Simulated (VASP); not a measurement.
# CoGe (P1) in VASP: single point with PBEsol

Aim: the single point of CoGe with PBEsol.

Everything below comes from runs of VASP 6.6.1. Logs are shortened: lines on timing, memory, paths and dates and some standing lists are left out, and cuts for length are marked.

**1. The cell of the first run**

The typed cell holds 8 atoms: a = 4.569 Å, b = 4.568 Å, c = 4.568 Å, α = 89.98°, β = 89.98°, γ = 89.96°.

**2. Single point, PBEsol**

File INCAR:

```
PREC     = Accurate       # precision mode
ENCUT    = 600            # plane-wave cutoff, eV
EDIFF    = 1E-6           # SCF threshold, eV
ISMEAR   = 0              # smearing method
SIGMA    = 0.1            # smearing width, eV
LREAL    = F              # projectors in reciprocal space
LASPH    = T              # aspherical terms in the spheres
NELM     = 120            # most SCF steps
ALGO     = Normal         # electronic algorithm
ISIF     = 2              # what is computed and relaxed
LWAVE    = F              # write WAVECAR
LCHARG   = F              # write CHGCAR
GGA      = PS             # functional
NBANDS   = 56             # bands
GGA_COMPAT= F
```

File KPOINTS:

```
Automatic mesh
0
Gamma
  4 4 4
```

File POSCAR:

```
CoGe
1.0
    4.5688775549      0.0208617972      0.0079881401
   -0.0173807426      4.5678295419     -0.0331963670
   -0.0068320281      0.0349699530      4.5678364925
Co Ge
4 4
Direct
    0.1420364495      0.1298773622      0.1457656099
    0.3652847889      0.8528917124      0.6457003414
    0.6418852625      0.3530498118      0.8688558087
    0.8651672111      0.6298391390      0.3687930889
    0.8438970306      0.8315410807      0.8473674123
    0.6631916935      0.1512956529      0.3472514337
    0.3437744301      0.6511948823      0.1672532150
    0.1633057554      0.3314537150      0.6672105851
```

Potentials or basis: VASP PAW PBE potentials, release 64 (Co, Ge_d).

Command:

```
> cat potpaw_PBE.64/Co/POTCAR potpaw_PBE.64/Ge_d/POTCAR > POTCAR
> mpirun -np 1 vasp_std > vasp.out
```

OUTCAR:

```text
PREC = Accurate
   ENCUT = 600
   EDIFF = 1E-6
   ISMEAR = 0
   LREAL = F
   LASPH = T
   NELM = 120
   ISIF = 2
   GGA = PS

 ion  position               nearest neighbor table
   1  0.142  0.130  0.146-   5 2.36   8 2.37   7 2.37   6 2.38   6 2.56   8 2.56   7 2.56   4 2.80
                             2 2.80   3 2.80   4 2.80   2 2.80   3 2.80
   2  0.365  0.853  0.646-   6 2.36   7 2.37   8 2.37   5 2.38   5 2.56   7 2.56   8 2.56   3 2.80
                             4 2.80   1 2.80   1 2.80   3 2.80   4 2.80
   3  0.642  0.353  0.869-   7 2.36   6 2.37   8 2.38   5 2.38   8 2.56   5 2.56   6 2.56   2 2.80
                             4 2.80   1 2.80   1 2.80   4 2.80   2 2.80
   4  0.865  0.630  0.369-   8 2.36   7 2.37   5 2.37   6 2.38   5 2.56   6 2.56   7 2.56   2 2.80
                             1 2.80   3 2.80   1 2.80   3 2.80   2 2.80
   5  0.844  0.832  0.847-   1 2.36   4 2.37   2 2.38   3 2.38   4 2.56   2 2.56   3 2.56   8 2.83
                             8 2.83   7 2.83   6 2.83   6 2.83   7 2.83
   6  0.663  0.151  0.347-   2 2.36   3 2.37   1 2.38   4 2.38   1 2.56   4 2.56   3 2.56   7 2.83
                             8 2.83   5 2.83   5 2.83   7 2.83   8 2.84
   7  0.344  0.651  0.167-   3 2.36   2 2.37   1 2.37   4 2.37   4 2.56   2 2.56   1 2.56   6 2.83
                             8 2.83   5 2.83   6 2.83   5 2.83   8 2.83
   8  0.163  0.331  0.667-   4 2.36   1 2.37   2 2.37   3 2.38   3 2.56   1 2.56   2 2.56   5 2.83
                             5 2.83   6 2.83   7 2.83   7 2.83   6 2.84

  LATTYP: Found a triclinic cell.
 ALAT       =     4.5689321659
 B/A-ratio  =     1.4138621178
 C/A-ratio  =     1.7313166296
 COS(alpha) =     0.0000262984
 COS(beta)  =     0.5773290856
 COS(gamma) =     0.7070791441

  Lattice vectors:

 A1 = (  -4.5688775549,  -0.0208617972,  -0.0079881401)
 A2 = (  -4.5757095830,   0.0141081558,   4.5598483524)
 A3 = (  -4.5794262694,   4.5119977917,  -4.6090209996)

Analysis of symmetry for initial positions (statically):
=====================================================================
 Subroutine PRICEL returns:
 Original cell was already a primitive cell.

 Routine SETGRP: Setting up the symmetry group for a
 triclinic supercell.

 Subroutine GETGRP returns: Found  1 space group operations
 (whereof  1 operations were pure point group operations)
 out of a pool of  2 trial point group operations.

The static configuration has the point symmetry C_1 .

Analysis of symmetry for dynamics (positions and initial velocities):
=====================================================================
 Subroutine PRICEL returns:
 Original cell was already a primitive cell.

 Routine SETGRP: Setting up the symmetry group for a
 triclinic supercell.

 Subroutine GETGRP returns: Found  1 space group operations
 (whereof  1 operations were pure point group operations)
 out of a pool of  2 trial point group operations.

The dynamic configuration has the point symmetry C_1 .

 Subroutine INISYM returns: Found  1 space group operations
 (whereof  1 operations are pure point group operations),
 and found     1 'primitive' translations

----------------------------------------------------------------------------------------

                                     Primitive cell

  volume of cell :      95.3373

  direct lattice vectors                    reciprocal lattice vectors
     4.568877555  0.020861797  0.007988140     0.218867764  0.000835132  0.000320963
    -0.017380743  4.567829542 -0.033196367    -0.000996608  0.218906373 -0.001677371
    -0.006832028  0.034969953  4.567836492    -0.000389994  0.001589423  0.218909270

  length of vectors
     4.568932166  4.567983233  4.567975459     0.218869592  0.218915067  0.218915388

  position of ions in fractional coordinates (direct lattice)
     0.142036449  0.129877362  0.145765610
     0.365284789  0.852891712  0.645700341
     0.641885262  0.353049812  0.868855809
     0.865167211  0.629839139  0.368793089
     0.843897031  0.831541081  0.847367412
     0.663191693  0.151295653  0.347251434
     0.343774430  0.651194882  0.167253215
     0.163305755  0.331453715  0.667210585

  ion indices of the primitive-cell ions
   primitive index   ion index
                 1           1
                 2           2
                 3           3
                 4           4
                 5           5
                 6           6
                 7           7
                 8           8

----------------------------------------------------------------------------------------

 KPOINTS: Automatic mesh

Automatic generation of k-mesh.
 Grid dimensions read from file:
 generate k-points for:    4    4    4

 Generating k-lattice:

  Cartesian coordinates                     Fractional coordinates (reciprocal lattice)
     0.054716941  0.000208783  0.000080241     0.250000000 -0.000000000  0.000000000
    -0.000249152  0.054726593 -0.000419343     0.000000000  0.250000000  0.000000000
    -0.000097499  0.000397356  0.054727318     0.000000000  0.000000000  0.250000000

  Length of vectors
     0.054717398  0.054728767  0.054728847

  Shift w.r.t. Gamma in fractional coordinates (k-lattice)
     0.000000000  0.000000000  0.000000000

 Subroutine IBZKPT returns following result:
 ===========================================

 Found     36 irreducible k-points:

 Following reciprocal coordinates:
            Coordinates               Weight
  0.000000  0.000000  0.000000      1.000000
  0.250000 -0.000000 -0.000000      2.000000
  0.500000 -0.000000 -0.000000      1.000000
 -0.000000  0.250000  0.000000      2.000000
  0.250000  0.250000 -0.000000      2.000000
  0.500000  0.250000 -0.000000      2.000000
[... 16 lines left out ...]
  0.000000 -0.250000  0.250000      2.000000
  0.250000 -0.250000  0.250000      2.000000
 [... further k-points ...]
   k-points           NKPTS =     36   k-points in BZ     NKDIM =     36   number of bands    NBANDS=     56
   number of dos      NEDOS =    301   number of ions     NIONS =      8
   total plane-waves  NPLWV =  51840
   dimension x,y,z NGX =    40 NGY =   36 NGZ =   36
   dimension x,y,z NGXF=    80 NGYF=   72 NGZF=   72
   ions per type =               4   4
   NGX,Y,Z   is equivalent  to a cutoff of  14.55, 13.10, 13.10 a.u.
   NGXF,Y,Z  is equivalent  to a cutoff of  29.11, 26.20, 26.20 a.u.
 SYSTEM =  unknown system
   PREC   = accura    normal or accurate (medium, high low for compatibility)
   ISTART =      0    job   : 0-new  1-cont  2-samecut
   ICHARG =      2    charge: 1-file 2-atom 10-const
   ISPIN  =      1    spin polarized calculation?
   LNONCOLLINEAR =      F non collinear calculations
   LSORBIT =      F    spin-orbit coupling
   LASPH  =      T    aspherical Exc in radial PAW
   ENCUT  =  600.0 eV  44.10 Ry    6.64 a.u.   9.13  9.12  9.12*2*pi/ulx,y,z
   NELM   =    120;   NELMIN=  2; NELMDL= -5     # of ELM steps
   EDIFF  = 0.1E-05   stopping-criterion for ELM
   LREAL  =      F    real-space projection
   EDIFFG = 0.1E-04   stopping-criterion for IOM
   NSW    =      0    number of steps for IOM
   IBRION =     -1    ionic relax: 0-MD 1-quasi-New 2-CG
   NFREE  =      0    steps in history (QN), initial steepest desc. (CG)
   ISIF   =      2    stress and relaxation
   ISYM   =      2    0-nonsym 1-usesym 2-fastsym
   POTIM  = 0.5000    time-step for ionic-motion
   TEBEG  =    0.0;   TEEND  =   0.0 temperature during run
   PSTRESS=    0.0 pullay stress
   NELECT =      92.0000    total number of electrons
   NUPDOWN=      -1.0000    fix difference up-down
   EMIN   =  10.00;   EMAX   =-10.00  energy-range for DOS
   EFERMI =   0.00;   METHOD = LEGACY
   ISMEAR =     0;   SIGMA  =   0.10  broadening in eV -4-tet -1-fermi 0-gaus
   EFERMI_NEDOS =   21; number of points for ismear=-14 and -15
   IALGO  =     38    algorithm
   IMIX   =      4    mixing-type and parameters
     AMIX     =   0.40;   BMIX     =  1.00
     AMIX_MAG =   1.60;   BMIX_MAG =  1.00
  volume/ion in A,a.u.               =      11.92        80.42
  Fermi-wavevector in a.u.,A,eV,Ry     =   1.617769  3.057140 35.608848  2.617177
  Thomas-Fermi vector in A             =   2.712140
   LORBIT       =      0    0 simple, 1 ext, 2 COOP (PROOUT), +10 PAW based schemes
   GGA     = PS    functional components
   LHFCALC =     F    Hartree Fock is set to
   AEXX    =    0.0000 exact exchange contribution
   IVDW    =     0    specifies the selected vdW correction
   LEPSILON=     F    determine dielectric tensor
   LRPA    =     F    only Hartree local field effects (RPA)
 non-spin polarized calculation
 Gauss-broadening in eV      SIGMA  =   0.10
  energy-cutoff  :      600.00
  volume of cell :       95.34
 maximum number of plane-waves:      3197
 NGX is ok and might be reduce to    40
   NGX = 19   NGY = 19   NGZ = 19

 number of electron      91.9999970 magnetization

 Free energy of the ion-electron system (eV)
  ---------------------------------------------------
  ext. energy  EPLUGINS =         0.00000000
  ---------------------------------------------------
  free energy    TOTEN  =       -53.14782129 eV

  energy without entropy =      -53.13839434  energy(sigma->0) =      -53.14310781

 E-fermi :  10.6245     XC(G=0): -13.4830

 val. band max:       10.6080380414   @ k =   0.5000  -0.0000   0.5000
 cond. band min:      10.7753175098   @ k =   0.5000   0.5000   0.2500
 fundamental gap:      0.1672794684
 Fermi energy:        10.6245353356

 k-point     1 :       0.0000    0.0000    0.0000
  band No.  band energies     occupation
      1     -14.1525      2.00000
      2     -14.1522      2.00000
      3     -14.1520      2.00000
      4     -14.1085      2.00000
      5     -14.1083      2.00000
      6     -14.1082      2.00000
[... 48 lines left out ...]
     55      14.1531      0.00000
     56      15.4624      0.00000

 k-point     2 :       0.2500   -0.0000   -0.0000
  band No.  band energies     occupation
      1     -14.1546      2.00000
      2     -14.1491      2.00000
      3     -14.1487      2.00000
      4     -14.1168      2.00000
      5     -14.1038      2.00000
      6     -14.0999      2.00000
[... 48 lines left out ...]
     55      15.0906      0.00000
     56      16.0576      0.00000
[... 1237 lines left out ...]
     55      15.0916      0.00000
     56      15.4830      0.00000

 k-point    24 :       0.2500   -0.2500    0.2500
  band No.  band energies     occupation
      1     -14.1548      2.00000
      2     -14.1467      2.00000
      3     -14.1423      2.00000
      4     -14.1193      2.00000
      5     -14.1047      2.00000
      6     -14.0998      2.00000
[... 48 lines left out ...]
     55      15.5503      0.00000
     56      16.2019      0.00000

 [... further k-points ...]
[... 5 lines left out ...]
  --------------------------------------------------------------------------------------
  -------------------------------------------------------------------------------------
  Total       -0.0177898      0.0154136      0.0156586     -0.0459602     -0.0252946     -0.0174701
  in kB       -0.2989647      0.2590316      0.2631488     -0.7723783     -0.4250851     -0.2935912
  external PRESSURE =       0.0744052 kB  Pullay stress =       0.0000000 kB

 VOLUME and BASIS-vectors are now :
 -----------------------------------------------------------------------------
  energy-cutoff  :      600.00
  volume of cell :       95.34
      direct lattice vectors                 reciprocal lattice vectors
     4.568877555  0.020861797  0.007988140     0.218867764  0.000835132  0.000320963
    -0.017380743  4.567829542 -0.033196367    -0.000996608  0.218906373 -0.001677371
    -0.006832028  0.034969953  4.567836492    -0.000389994  0.001589423  0.218909270

 POSITION                                       TOTAL-FORCE (eV/Angst)
 -----------------------------------------------------------------------------------
      0.64569      0.60132      0.66266        -0.003966     -0.000950      0.001393
      1.64971      3.92606      2.92406        -0.003603     -0.002002      0.003262
      2.92062      1.65645      3.96220         0.005925     -0.002122     -0.009059
      3.93938      2.90794      1.67059        -0.005066     -0.001179     -0.000337
      3.83542      3.84558      3.84977        -0.004619      0.000491      0.002614
      3.02504      0.71707      1.58646         0.011053     -0.000829      0.006691
      1.55820      2.98757      0.74511        -0.002791      0.005367     -0.002543
      0.73580      1.54076      3.03801         0.003067      0.001224     -0.002020
 -----------------------------------------------------------------------------------
    total drift:                               -0.001104     -0.000312      0.000215

  FREE ENERGIE OF THE ION-ELECTRON SYSTEM (eV)
  ---------------------------------------------------
  free  energy   TOTEN  =       -53.1478212906 eV

  energy  without entropy=      -53.1383943369  energy(sigma->0) =      -53.14310781
```

Run time: 5.2 min. Hardware: 1 thread of Oxide Virtual Turin-like, shared host; peak memory 0.3 GiB.

Results:

```yaml
Free_energy: -53.1478 eV
Pressure: 0.0 GPa
Largest_force: 0.013 eV/Å
Band_gap_on_the_k_mesh: zero (bands 46 and 47 overlap by 0.22 eV)
```

Forces on the atoms (eV/Å):
```
Co  -0.004 -0.001  0.001
Co  -0.004 -0.002  0.003
Co   0.006 -0.002 -0.009
Co  -0.005 -0.001  0.000
Ge  -0.005  0.000  0.003
Ge   0.011 -0.001  0.007
Ge  -0.003  0.005 -0.003
Ge   0.003  0.001 -0.002
```

Levels at points of the mesh, in eV from the Fermi level:
| k point | band 42 | band 43 | band 44 | band 45 | band 46 | band 47 | band 48 | band 49 | band 50 | band 51 |
| --- | --- | --- | --- | --- | --- | --- | --- | --- | --- | --- |
| (0.00, 0.00, 0.00) | -0.77 | -0.70 | -0.70 | -0.07 | -0.07 | -0.07 | 1.88 | 1.88 | 1.88 | 2.85 |
| (0.50, 0.00, 0.00) | -0.92 | -0.59 | -0.59 | -0.43 | -0.43 | 0.95 | 0.96 | 1.02 | 1.02 | 3.79 |
| (0.00, 0.50, 0.00) | -0.92 | -0.59 | -0.59 | -0.43 | -0.42 | 0.96 | 0.96 | 1.02 | 1.02 | 3.79 |
| (0.50, 0.50, 0.00) | -1.36 | -0.89 | -0.89 | -0.02 | -0.02 | 0.36 | 0.36 | 1.52 | 1.52 | 2.22 |
| (0.00, 0.00, 0.50) | -0.92 | -0.59 | -0.59 | -0.43 | -0.43 | 0.96 | 0.96 | 1.02 | 1.02 | 3.79 |
| (0.50, 0.00, 0.50) | -1.36 | -0.89 | -0.89 | -0.02 | -0.02 | 0.36 | 0.36 | 1.52 | 1.52 | 2.22 |
| (0.00, 0.50, 0.50) | -1.36 | -0.89 | -0.89 | -0.02 | -0.02 | 0.36 | 0.36 | 1.52 | 1.52 | 2.22 |
| (0.50, 0.50, 0.50) | -1.03 | -1.02 | -1.02 | -0.24 | -0.24 | -0.24 | -0.24 | 4.64 | 4.64 | 4.64 |

Caveat: the PAW data sets were made with another functional, which shifts forces and pressure a little; the run has no spin polarisation. Spin polarisation is off, so any magnetic state and its effect on volume and gap are missing.

The gap in the log of VASP goes by the Fermi energy; the results here count the filled bands.